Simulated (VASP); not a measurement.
# CeZn2Ni (P4/mmm) in VASP: reference runs

Reference runs on CeZn2Ni: the cell as given and a disturbed copy, then over a range of volumes.

Program: VASP 6.6.1. These are calculated values, not measurements. Logs are shortened: lines on timing, memory, paths and dates and some standing lists are left out, and cuts for length are marked.

**1. The structure**

The structure is tetragonal, space group P4/mmm (No. 123). The conventional cell has a = 3.864 Å, b = 3.864 Å, c = 4.919 Å, α = 90.00°, β = 90.00°, γ = 90.00°. Around Ce (site symmetry 4/mmm) lie 4 Ni at 2.73 Å and 8 Zn at 3.13 Å. Zn (site symmetry mmm) is surrounded by 4 Zn at 2.73 Å and 4 Ce at 3.13 Å and 4 Ni at 3.13 Å. Around Ni (site symmetry 4/mmm) lie 4 Ce at 2.73 Å and 8 Zn at 3.13 Å.

The cell comes from a database or a generator and needn't be the stable form of this composition.

**2. Single point, PBE, collinear spin, ferromagnetic start**

INCAR

```
PREC     = Accurate       # precision mode
ENCUT    = 520            # plane-wave cutoff, eV
EDIFF    = 1E-7           # SCF threshold, eV
ISMEAR   = -1             # smearing method
SIGMA    = 0.05           # smearing width, eV
LREAL    = False          # projectors in reciprocal space
LASPH    = True           # aspherical terms in the spheres
NELM     = 150            # most SCF steps
ALGO     = Normal         # electronic algorithm
ISIF     = 2              # what is computed and relaxed
LWAVE    = False          # write WAVECAR
LCHARG   = False          # write CHGCAR
ISPIN    = 2              # spin polarisation
MAGMOM   = 1 0 0 1        # initial moments
LORBIT   = 11             # projections on sites
LMAXMIX  = 6              # l up to which the mixer works
GGA      = PE             # functional
NBANDS   = 35             # bands
```

KPOINTS

```
regular mesh
0
Gamma
  7 7 6
```

POSCAR

```
CeZn2Ni
1.0
    3.8643900000      0.0000000000      0.0000000000
    0.0000000000      3.8643900000      0.0000000000
    0.0000000000      0.0000000000      4.9192680000
Ce Zn Ni
1 2 1
Direct
    0.0000000000      0.0000000000      0.0000000000
    0.0000000000      0.5000000000      0.5000000000
    0.5000000000      0.0000000000      0.5000000000
    0.5000000000      0.5000000000      0.0000000000
```

Potentials or basis: VASP PAW PBE potentials, release 64 (Ce, Zn, Ni).

Launch:

```console
$ cat potpaw_PBE.64/Ce/POTCAR potpaw_PBE.64/Zn/POTCAR potpaw_PBE.64/Ni/POTCAR > POTCAR
$ mpirun -np 1 vasp_std > vasp.out
```

OUTCAR:

```text
PREC = Accurate
   ENCUT = 520
   EDIFF = 1E-7
   ISMEAR = -1
   LREAL = False
   LASPH = True
   NELM = 150
   ISIF = 2
   ISPIN = 2
   LORBIT = 11
   GGA = PE

 ion  position               nearest neighbor table
   1  0.000  0.000  0.000-   4 2.73   4 2.73   4 2.73   4 2.73
   2  0.000  0.500  0.500-   3 2.73   3 2.73   3 2.73   3 2.73
   3  0.500  0.000  0.500-   2 2.73   2 2.73   2 2.73   2 2.73
   4  0.500  0.500  0.000-   1 2.73   1 2.73   1 2.73   1 2.73

  LATTYP: Found a simple tetragonal cell.
 ALAT       =     3.8643900000
 C/A-ratio  =     1.2729740011

  Lattice vectors:

 A1 = (   3.8643900000,   0.0000000000,   0.0000000000)
 A2 = (   0.0000000000,   3.8643900000,   0.0000000000)
 A3 = (   0.0000000000,   0.0000000000,   4.9192680000)

Analysis of symmetry for initial positions (statically):
=====================================================================
 Subroutine PRICEL returns:
 Original cell was already a primitive cell.

 Routine SETGRP: Setting up the symmetry group for a
 simple tetragonal supercell.

 Subroutine GETGRP returns: Found 16 space group operations
 (whereof 16 operations were pure point group operations)
 out of a pool of 16 trial point group operations.

The static configuration has the point symmetry D_4h.

Analysis of symmetry for dynamics (positions and initial velocities):
=====================================================================
 Subroutine PRICEL returns:
 Original cell was already a primitive cell.

 Routine SETGRP: Setting up the symmetry group for a
 simple tetragonal supercell.

 Subroutine GETGRP returns: Found 16 space group operations
 (whereof 16 operations were pure point group operations)
 out of a pool of 16 trial point group operations.

The dynamic configuration has the point symmetry D_4h.

Analysis of structural, dynamic, and magnetic symmetry:
=====================================================================
 Subroutine PRICEL returns:
 Original cell was already a primitive cell.

 Routine SETGRP: Setting up the symmetry group for a
 simple tetragonal supercell.

 Subroutine GETGRP returns: Found 16 space group operations
 (whereof 16 operations were pure point group operations)
 out of a pool of 16 trial point group operations.

The overall configuration has the point symmetry D_4h.

 Subroutine INISYM returns: Found 16 space group operations
 (whereof 16 operations are pure point group operations),
 and found     1 'primitive' translations

----------------------------------------------------------------------------------------

                                     Primitive cell

  volume of cell :      73.4619

  direct lattice vectors                    reciprocal lattice vectors
     3.864390000  0.000000000  0.000000000     0.258773053  0.000000000  0.000000000
     0.000000000  3.864390000  0.000000000     0.000000000  0.258773053  0.000000000
     0.000000000  0.000000000  4.919268000     0.000000000  0.000000000  0.203282277

  length of vectors
     3.864390000  3.864390000  4.919268000     0.258773053  0.258773053  0.203282277

  position of ions in fractional coordinates (direct lattice)
     0.000000000  0.000000000  0.000000000
     0.000000000  0.500000000  0.500000000
     0.500000000  0.000000000  0.500000000
     0.500000000  0.500000000  0.000000000

  ion indices of the primitive-cell ions
   primitive index   ion index
                 1           1
                 2           2
                 3           3
                 4           4

----------------------------------------------------------------------------------------

 KPOINTS: regular mesh

Automatic generation of k-mesh.
 Grid dimensions read from file:
 generate k-points for:    7    7    6

 Generating k-lattice:

  Cartesian coordinates                     Fractional coordinates (reciprocal lattice)
     0.036967579  0.000000000  0.000000000     0.142857143  0.000000000  0.000000000
     0.000000000  0.036967579  0.000000000     0.000000000  0.142857143  0.000000000
     0.000000000  0.000000000  0.033880379     0.000000000  0.000000000  0.166666667

  Length of vectors
     0.036967579  0.036967579  0.033880379

  Shift w.r.t. Gamma in fractional coordinates (k-lattice)
     0.000000000  0.000000000  0.000000000

 Subroutine IBZKPT returns following result:
 ===========================================

 Found     40 irreducible k-points:

 Following reciprocal coordinates:
            Coordinates               Weight
  0.000000  0.000000  0.000000      1.000000
  0.142857  0.000000  0.000000      4.000000
  0.285714  0.000000  0.000000      4.000000
  0.428571  0.000000  0.000000      4.000000
  0.142857  0.142857  0.000000      4.000000
  0.285714  0.142857  0.000000      8.000000
[... 16 lines left out ...]
  0.285714  0.000000  0.333333      8.000000
  0.428571  0.000000  0.333333      8.000000
 [... further k-points ...]
   k-points           NKPTS =     40   k-points in BZ     NKDIM =     40   number of bands    NBANDS=     35
   number of dos      NEDOS =    301   number of ions     NIONS =      4
   total plane-waves  NPLWV =  36000
   dimension x,y,z NGX =    30 NGY =   30 NGZ =   40
   dimension x,y,z NGXF=    60 NGYF=   60 NGZF=   80
   ions per type =               1   2   1
   NGX,Y,Z   is equivalent  to a cutoff of  12.91, 12.91, 13.52 a.u.
   NGXF,Y,Z  is equivalent  to a cutoff of  25.81, 25.81, 27.04 a.u.
 SYSTEM =  unknown system
   PREC   = accura    normal or accurate (medium, high low for compatibility)
   ISTART =      0    job   : 0-new  1-cont  2-samecut
   ICHARG =      2    charge: 1-file 2-atom 10-const
   ISPIN  =      2    spin polarized calculation?
   LNONCOLLINEAR =      F non collinear calculations
   LSORBIT =      F    spin-orbit coupling
   LASPH  =      T    aspherical Exc in radial PAW
   ENCUT  =  520.0 eV  38.22 Ry    6.18 a.u.   7.19  7.19  9.15*2*pi/ulx,y,z
   NELM   =    150;   NELMIN=  2; NELMDL= -5     # of ELM steps
   EDIFF  = 0.1E-06   stopping-criterion for ELM
   LREAL  =      F    real-space projection
   EDIFFG = 0.1E-05   stopping-criterion for IOM
   NSW    =      0    number of steps for IOM
   IBRION =     -1    ionic relax: 0-MD 1-quasi-New 2-CG
   NFREE  =      0    steps in history (QN), initial steepest desc. (CG)
   ISIF   =      2    stress and relaxation
   ISYM   =      2    0-nonsym 1-usesym 2-fastsym
   POTIM  = 0.5000    time-step for ionic-motion
   TEBEG  =    0.0;   TEEND  =   0.0 temperature during run
   PSTRESS=    0.0 pullay stress
   NELECT =      46.0000    total number of electrons
   NUPDOWN=      -1.0000    fix difference up-down
   EMIN   =  10.00;   EMAX   =-10.00  energy-range for DOS
   EFERMI =   0.00;   METHOD = LEGACY
   ISMEAR =    -1;   SIGMA  =   0.05  broadening in eV -4-tet -1-fermi 0-gaus
   EFERMI_NEDOS =   21; number of points for ismear=-14 and -15
   IALGO  =     38    algorithm
   IMIX   =      4    mixing-type and parameters
     AMIX     =   0.40;   BMIX     =  1.00
     AMIX_MAG =   1.60;   BMIX_MAG =  1.00
  volume/ion in A,a.u.               =      18.37       123.94
  Fermi-wavevector in a.u.,A,eV,Ry     =   1.400576  2.646705 26.689363  1.961613
  Thomas-Fermi vector in A             =   2.523523
   LORBIT       =     11    0 simple, 1 ext, 2 COOP (PROOUT), +10 PAW based schemes
   GGA     = PE    functional components
   LHFCALC =     F    Hartree Fock is set to
   AEXX    =    0.0000 exact exchange contribution
   IVDW    =     0    specifies the selected vdW correction
   LEPSILON=     F    determine dielectric tensor
   LRPA    =     F    only Hartree local field effects (RPA)
 spin polarized calculation
  energy-cutoff  :      520.00
  volume of cell :       73.46
 maximum number of plane-waves:      2004
 NGX is ok and might be reduce to    30
   NGX = 15   NGY = 15   NGZ = 19

 number of electron      45.9999982 magnetization       0.0343183

 number of electron      45.9999982 magnetization      -0.0011133

 Free energy of the ion-electron system (eV)
  ---------------------------------------------------
  ext. energy  EPLUGINS =         0.00000000
  ---------------------------------------------------
  free energy    TOTEN  =       -14.04202162 eV

  energy without entropy =      -13.99788928  energy(sigma->0) =      -14.01995545

 E-fermi :   5.6395     XC(G=0): -11.2933

 val. band max:        5.6362919608   @ k =   0.4286   0.2857   0.5000
 cond. band min:       5.6496323119   @ k =   0.2857   0.1429   0.1667
 fundamental gap:      0.0133403510
 Fermi energy:         5.6394798942

 spin component 1

 k-point     1 :       0.0000    0.0000    0.0000
  band No.  band energies     occupation
      1     -28.8246      1.00000
      2     -11.7105      1.00000
      3     -11.4431      1.00000
      4     -11.4431      1.00000
      5      -2.1966      1.00000
      6      -1.7869      1.00000
[... 27 lines left out ...]
     34       9.2117      0.00000
     35      11.1275      0.00000

 k-point     2 :       0.1429    0.0000    0.0000
  band No.  band energies     occupation
      1     -28.8165      1.00000
      2     -11.7000      1.00000
      3     -11.5711      1.00000
      4     -11.4426      1.00000
      5      -2.0100      1.00000
      6      -1.7453      1.00000
[... 27 lines left out ...]
     34       9.1952      0.00000
     35      10.4275      0.00000
[... 796 lines left out ...]
     34       9.8970      0.00000
     35      11.2435      0.00000

 k-point    24 :       0.4286    0.0000    0.3333
  band No.  band energies     occupation
      1     -28.7820      1.00000
      2     -12.0315      1.00000
      3     -11.7193      1.00000
      4     -11.4412      1.00000
      5      -1.4331      1.00000
      6      -1.4221      1.00000
[... 27 lines left out ...]
     34       9.6418      0.00000
     35      11.3070      0.00000

 [... further k-points ...]

 spin component 2

 k-point     1 :       0.0000    0.0000    0.0000
  band No.  band energies     occupation
      1     -28.8251      1.00000
      2     -11.7109      1.00000
      3     -11.4436      1.00000
      4     -11.4436      1.00000
      5      -2.1966      1.00000
      6      -1.7869      1.00000
[... 27 lines left out ...]
     34       9.2115      0.00000
     35      11.1273      0.00000

 k-point     2 :       0.1429    0.0000    0.0000
  band No.  band energies     occupation
      1     -28.8170      1.00000
      2     -11.7003      1.00000
      3     -11.5715      1.00000
      4     -11.4431      1.00000
      5      -2.0100      1.00000
      6      -1.7453      1.00000
[... 27 lines left out ...]
     34       9.1951      0.00000
     35      10.4272      0.00000
[... 796 lines left out ...]
     34       9.8969      0.00000
     35      11.2434      0.00000

 k-point    24 :       0.4286    0.0000    0.3333
  band No.  band energies     occupation
      1     -28.7825      1.00000
      2     -12.0319      1.00000
      3     -11.7197      1.00000
      4     -11.4417      1.00000
      5      -1.4331      1.00000
      6      -1.4222      1.00000
[... 27 lines left out ...]
     34       9.6416      0.00000
     35      11.3067      0.00000

 [... further k-points ...]

------------------------ aborting loop because EDIFF is reached ----------------------------------------

  FORCE on cell =-STRESS in cart. coord.  units (eV):
  Direction    XX          YY          ZZ          XY          YZ          ZX
  --------------------------------------------------------------------------------------
  -------------------------------------------------------------------------------------
  Total        0.2513205      0.2513205      0.2808089      0.0000000      0.0000000      0.0000000
  in kB        5.4812062      5.4812062      6.1243371      0.0000000      0.0000000      0.0000000
  external PRESSURE =       5.6955832 kB  Pullay stress =       0.0000000 kB

 VOLUME and BASIS-vectors are now :
 -----------------------------------------------------------------------------
  energy-cutoff  :      520.00
  volume of cell :       73.46
      direct lattice vectors                 reciprocal lattice vectors
     3.864390000  0.000000000  0.000000000     0.258773053  0.000000000  0.000000000
     0.000000000  3.864390000  0.000000000     0.000000000  0.258773053  0.000000000
     0.000000000  0.000000000  4.919268000     0.000000000  0.000000000  0.203282277

 POSITION                                       TOTAL-FORCE (eV/Angst)
 -----------------------------------------------------------------------------------
      0.00000      0.00000      0.00000         0.000000      0.000000      0.000000
      0.00000      1.93220      2.45963         0.000000      0.000000      0.000000
      1.93220      0.00000      2.45963         0.000000      0.000000      0.000000
      1.93220      1.93220      0.00000         0.000000      0.000000      0.000000
 -----------------------------------------------------------------------------------
    total drift:                                0.000000      0.000000     -0.000000

  FREE ENERGIE OF THE ION-ELECTRON SYSTEM (eV)
  ---------------------------------------------------
  free  energy   TOTEN  =       -14.0420216206 eV

  energy  without entropy=      -13.9978892832  energy(sigma->0) =      -14.01995545

 total charge

# of ion       s       p       d       f       tot
--------------------------------------------------
    1        2.064   5.661   1.064   0.982   9.770
    2        0.674   0.352   9.719   0.000  10.745
    3        0.674   0.352   9.719   0.000  10.745
    4        0.566   0.254   8.370   0.000   9.189
--------------------------------------------------
tot          3.977   6.618  28.872   0.982  40.449

 magnetization (x)

# of ion       s       p       d       f       tot
--------------------------------------------------
    1        0.000  -0.000  -0.000  -0.001  -0.001
    2        0.000  -0.000  -0.000   0.000  -0.000
    3        0.000  -0.000  -0.000   0.000  -0.000
    4       -0.000  -0.000   0.000   0.000   0.000
--------------------------------------------------
tot          0.000  -0.000   0.000  -0.001  -0.001
```

It took 6.2 min on 1 thread of Intel Xeon 6975P-C (Granite Rapids), shared host; peak memory 0.34 GiB.

What came out:

```
Free energy                                           : -14.0420 eV
Pressure                                              : 0.6 GPa
Band gap on the k mesh                                : none (metal or under the smearing width)
Net moment                                            : 0.00 μB per cell
Valence electrons inside the program's atomic spheres : Ce 9.77; Zn 10.74; Ni 9.19
```

Caveat: the magnetic or orbital state may not be the lowest; spin-orbit coupling is left out, which moves the levels of the heavy elements; without U or exact exchange the f levels are misplaced, which can close gaps and shift moments and volumes. The state reached can hang on the start; a lower one may exist.

(Continued in part 2 of 3.)
